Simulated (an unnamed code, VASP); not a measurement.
# CuF2 (CuF2 monolayer) in two plane-wave programs, part 3 of 3

Wanted: the spread between two codes on one cell, functional and k mesh. The cell is taken from a series of runs on this material, whose earlier steps may have relaxed, scaled, displaced or heated it; both programs get it as it stands.

VASP 6.6.1 and the unnamed code.

So far: Set-up; the unnamed code: single point, LDA, DFT+U, pair 1; VASP: single point, LDA, DFT+U, pair 1; Side by side.

**5. The unnamed code: single point, LDA, DFT+U, pair 2**

Level of this step: the unnamed code beside VASP: Kohn-Sham DFT, plane waves, LDA, DFT+U (unnamed code).

With cell and atoms fixed, the geometry can't cause a difference; cores, projectors, grids and the points listed under the comparison can.

The cell is taken from a series of runs on this material, whose earlier steps may have relaxed, scaled, displaced or heated it; both programs get it as it stands.

The input, input.yaml:

```yaml
crystal:
  lattice:
    - [3.732798, 0.0, 0.0]
    - [0.0, 11.198394, 0.0]
    - [0.0, 0.0, 15.0]
  atoms:
    - { symbol: Cu, position: [0.0, 0.0, 0.5], spin: 1.0 }
    - { symbol: Cu, position: [0.0, 0.333333333, 0.5], spin: 1.0 }
    - { symbol: Cu, position: [0.0, 0.666666667, 0.5], spin: -1.0 }
    - { symbol: F, position: [0.5, 0.0, 0.5] }
    - { symbol: F, position: [0.5, 0.333333333, 0.5] }
    - { symbol: F, position: [0.5, 0.666666667, 0.5] }
    - { symbol: F, position: [0.0, 0.166666667, 0.5] }
    - { symbol: F, position: [0.0, 0.5, 0.5] }
    - { symbol: F, position: [0.0, 0.833333333, 0.5] }
magnetization:
  spin_polarized: true
kpoints:
  mp_grid: { grid: [9, 3, 1] }
hamiltonian:
  xc: lda
  hubbard:
    sites:
      - { species: Cu, l: d, u_eff: 7.5 }
      - { site: 0, l: d, u_eff: 7.5, starting_ns: [{ spin: up, occupation_matrix: cu1_major }, { spin: down, occupation_matrix: cu1_minor }] }
      - { site: 1, l: d, u_eff: 7.5, starting_ns: [{ spin: up, occupation_matrix: cu1_major }, { spin: down, occupation_matrix: cu1_minor }] }
      - { site: 2, l: d, u_eff: 7.5, starting_ns: [{ spin: up, occupation_matrix: cu1_minor }, { spin: down, occupation_matrix: cu1_major }] }
    projectors: ortho-atomic
    occupation_matrices:
      cu1_major:
        matrix:
          - [0.986, 0.0, 0.0, 0.0, 0.0]
          - [0.0, 0.996, 0.0, 0.0, 0.0]
          - [0.0, 0.0, 0.996, 0.0, 0.0]
          - [0.0, 0.0, 0.0, 0.992, 0.0]
          - [0.0, 0.0, 0.0, 0.0, 0.995]
      cu1_minor:
        matrix:
          - [0.985, 0.0, 0.0, 0.0, 0.0]
          - [0.0, 0.997, 0.0, 0.0, 0.0]
          - [0.0, 0.0, 0.997, 0.0, 0.0]
          - [0.0, 0.0, 0.0, 0.228, 0.0]
          - [0.0, 0.0, 0.0, 0.0, 0.996]
scf:
  occupations: { method: fermi_dirac, width: 0.05 }
output:
  eigenvalues: true
```

Started as:

```
$ dft run input.yaml --threads 4 --pin off --max-ram 8192MiB --backend cpu --events-out ev --progress --plain --runs-dir out
```

Numbers of over 12 decimals in the logs are rounded to 6 here.

What it wrote:

```text
[...]
Crystal: 9 atoms, lattice volume = 627.020 Å³
Basis set: ecut = 420 eV, 12235 PW (Γ)
Bands: 62, of which v1, the nominal top of the filled ones, is band 50 counted from 1 (49 counted from 0)
Symmetry: 8 space group operations
[...]
k-points: 10 of 27
[...]
Starting moments: Σ|m| = 3 μB on 3 of 9 sites
[...]
k-point 1 ↑: bands = [... 46 lower, -6.8475, -6.7740, -6.7712, -6.6447, -3.9484, -0.6106, 0.0156, 1.3729, ... 8 higher]
  k-point 2 ↑: bands = [... 46 lower, -6.8545, -6.8360, -6.6697, -6.6013, -3.7251, -0.6098, 0.9999, 1.0563, ... 8 higher]
  k-point 9 ↓: bands = [... 46 lower, -6.4868, -6.3318, -6.1103, -2.9968, -2.0835, 1.9376, 2.3167, 2.5072, ... 8 higher]
Occupation matrices written to <dir>
[key lines of the parts left out:]
SCF converged after 17 iterations
Magnetization: 1.0000 μB (50.0000 up, 49.0000 down)
Free energy (F): -24420.354703 eV
Fermi energy:    -4.891055 eV
```

The job ended after 21 s (4 threads of Arm Neoverse V2, shared host; peak memory 1.5 GiB).

**6. VASP: single point, LDA, DFT+U, pair 2**

The same cell, functional (in two slightly different forms), mesh and smearing now go to VASP, with its own data sets.

The input, INCAR:

```
SYSTEM = CuF2
PREC = Accurate
ENCUT = 520
EDIFF = 1E-06
NELM = 200
ISMEAR = -1
SIGMA = 0.05
LREAL = .FALSE.
ALGO = Normal
GGA = PW92
NBANDS = 52
ISPIN = 2
MAGMOM = 0.78 0.78 -0.76 0.08 0.08 -0.08 0.08 0 0
LDAU = .TRUE.
LDAUTYPE = 2
LDAUL = 2 -1
LDAUU = 7.5 0
LDAUJ = 0 0
LDAUPRINT = 1
LASPH = .TRUE.
LMAXMIX = 4
LORBIT = 11
LWAVE = .FALSE.
LCHARG = .FALSE.
ISIF = 2
GGA_COMPAT = .FALSE.
KPAR = 2
```

The input, POSCAR:

```
CuF2
1.0
    3.7327980000      0.0000000000      0.0000000000
    0.0000000000     11.1983940000      0.0000000000
    0.0000000000      0.0000000000     15.0000000000
Cu F
3 6
Direct
    0.0000000000      0.0000000000      0.5000000000
    0.0000000000      0.3333333333      0.5000000000
    0.0000000000      0.6666666667      0.5000000000
    0.5000000000      0.0000000000      0.5000000000
    0.5000000000      0.3333333333      0.5000000000
    0.5000000000      0.6666666667      0.5000000000
    0.0000000000      0.1666666667      0.5000000000
    0.0000000000      0.5000000000      0.5000000000
    0.0000000000      0.8333333333      0.5000000000
```

The input, KPOINTS:

```
Automatic mesh
0
Gamma
9 3 1
0 0 0
```

PAW data sets: Cu and F (LDA family, release 64).

Started as:

```
$ mpirun -np 2 vasp_std
```

What it wrote:

```text
[banner, memory and clock lines left out]
running    2 mpi-ranks, on    1 nodes
[...]
[... a notice as in an earlier step ...]

 LDA part: xc-table for (Slater(with rela. corr.)+PW92), standard interpolation
 POSCAR, INCAR and KPOINTS ok, starting setup
[...]
entering main loop
       N       E                     dE             d eps       ncg     rms          rms(c)
DAV:   1     0.836886859381E+03    0.83689E+03   -0.28474E+04  2080   0.118E+03
DAV:   2     0.140177992493E+03   -0.69671E+03   -0.63517E+03  2608   0.310E+02
DAV:   3    -0.283489097836E+02   -0.16853E+03   -0.16563E+03  2692   0.182E+02
DAV:   4    -0.379537118675E+02   -0.96048E+01   -0.95819E+01  2776   0.608E+01
[...]
DAV:  25    -0.347555145725E+02   -0.22381E-05   -0.10045E-07  1708   0.302E-03    0.415E-04
DAV:  26    -0.347555157476E+02   -0.11751E-05   -0.55449E-08  1532   0.190E-03    0.208E-04
DAV:  27    -0.347555167438E+02   -0.99622E-06   -0.40984E-08  1536   0.166E-03
   1 F= -.34755517E+02 E0= -.34755517E+02  d E =-.338672E-10  mag=     1.0000
```

Parts of OUTCAR (step 6):

```text
  Total       -8.2209241     -8.1571106     -0.2524709      0.0000000      0.0000000      0.0000000
  in kB      -21.0063080    -20.8432503     -0.6451199      0.0000000      0.0000000      0.0000000
  external PRESSURE =     -14.1648928 kB  Pullay stress =       0.0000000 kB

 POSITION                                       TOTAL-FORCE (eV/Angst)
 -----------------------------------------------------------------------------------
      0.00000      0.00000      7.50000         0.000000     -0.040772      0.000000
      0.00000      3.73280      7.50000         0.000000      0.040772      0.000000
      0.00000      7.46560      7.50000         0.000000     -0.000000      0.000000
      1.86640      0.00000      7.50000         0.000000     -0.020576      0.000000
      1.86640      3.73280      7.50000         0.000000      0.020576      0.000000
      1.86640      7.46560      7.50000         0.000000     -0.000000      0.000000
      0.00000      1.86640      7.50000         0.000000     -0.000000      0.000000
      0.00000      5.59920      7.50000         0.000000     -0.012938      0.000000
      0.00000      9.33199      7.50000         0.000000      0.012938      0.000000
 -----------------------------------------------------------------------------------
    total drift:                                0.000000     -0.000002      0.000000

  FREE ENERGIE OF THE ION-ELECTRON SYSTEM (eV)
  ---------------------------------------------------
  free  energy   TOTEN  =       -34.7555167438 eV

  energy  without entropy=      -34.7555167438  energy(sigma->0) =      -34.75551674

 magnetization (x)
# of ion       s       p       d       tot
------------------------------------------
    1        0.004   0.005   0.833   0.842
    2        0.004   0.005   0.833   0.842
    3        0.000  -0.001  -0.821  -0.822
    4        0.005   0.062   0.000   0.067
    5        0.005   0.062   0.000   0.067
    6       -0.005  -0.059   0.000  -0.064
    7        0.005   0.063   0.000   0.068
    8        0.000   0.001   0.000   0.001
    9        0.000   0.001   0.000   0.001
--------------------------------------------------
tot          0.019   0.139   0.844   1.002

[... 1 part as in an earlier step ...]

[... 2 further parts left out ...]
[key lines of the parts left out:]
E-fermi :  -5.4676
```

**7. Comparison**

What differs besides the data sets and the points named for the pairs above, as far as they apply: the data sets hold 99 valence electrons in the unnamed code (on its default PAW (the set named soft_2) files) and 75 in VASP. Total energies have different zeros and are not compared.

Compared:

| quantity | unnamed code | VASP | difference |
| --- | --- | --- | --- |
| total moment (μB) | 1.00 | 1.00 | 0.00 |
| moment on Cu1 (μB) | 0.78 | 0.84 | -0.07 |
| moment on Cu2 (μB) | 0.78 | 0.84 | -0.07 |
| moment on Cu3 (μB) | -0.76 | -0.82 | +0.06 |
| moment on F7 (μB) | 0.08 | 0.07 | +0.01 |
| moment on F4 (μB) | 0.08 | 0.07 | +0.01 |
| moment on F5 (μB) | 0.08 | 0.07 | +0.01 |
| moment on F6 (μB) | -0.08 | -0.06 | -0.01 |

Where the cell holds vacuum, a pressure given here is an average over it and none of the material.

**8. Results**

```
difference in total moment (single point, LDA, DFT+U, pair 1) : -1.0e-5 μB
difference in total moment (single point, LDA, DFT+U, pair 2) : 0 μB
```

What this shows: The difference in total moment is -1.0e-5 μB (single point, LDA, DFT+U, pair 1). The data sets hold unlike numbers of valence electrons (99 in the unnamed code and 75 in VASP), so part of the differences may come from the potentials. Pairs 1 and 2 hold one cell, so they aren't independent. How closely two codes agree says nothing of how well the functional describes the real material.

[Lines on the potential files, build, host, timing and source positions are cut from VASP's logs without a mark.]

[Logs are printed without paths, hosts, clocks, repeated set-up lines and the standing remarks that a program may print on its own settings, such as how far it seeks lower states.]

[Hosts, paths, dates, database ids (printed as entryN), source tags and the programs' standing remarks are cut or masked in the printed files.]

[VASP runs that did not converge can be left out without a line of their own.]
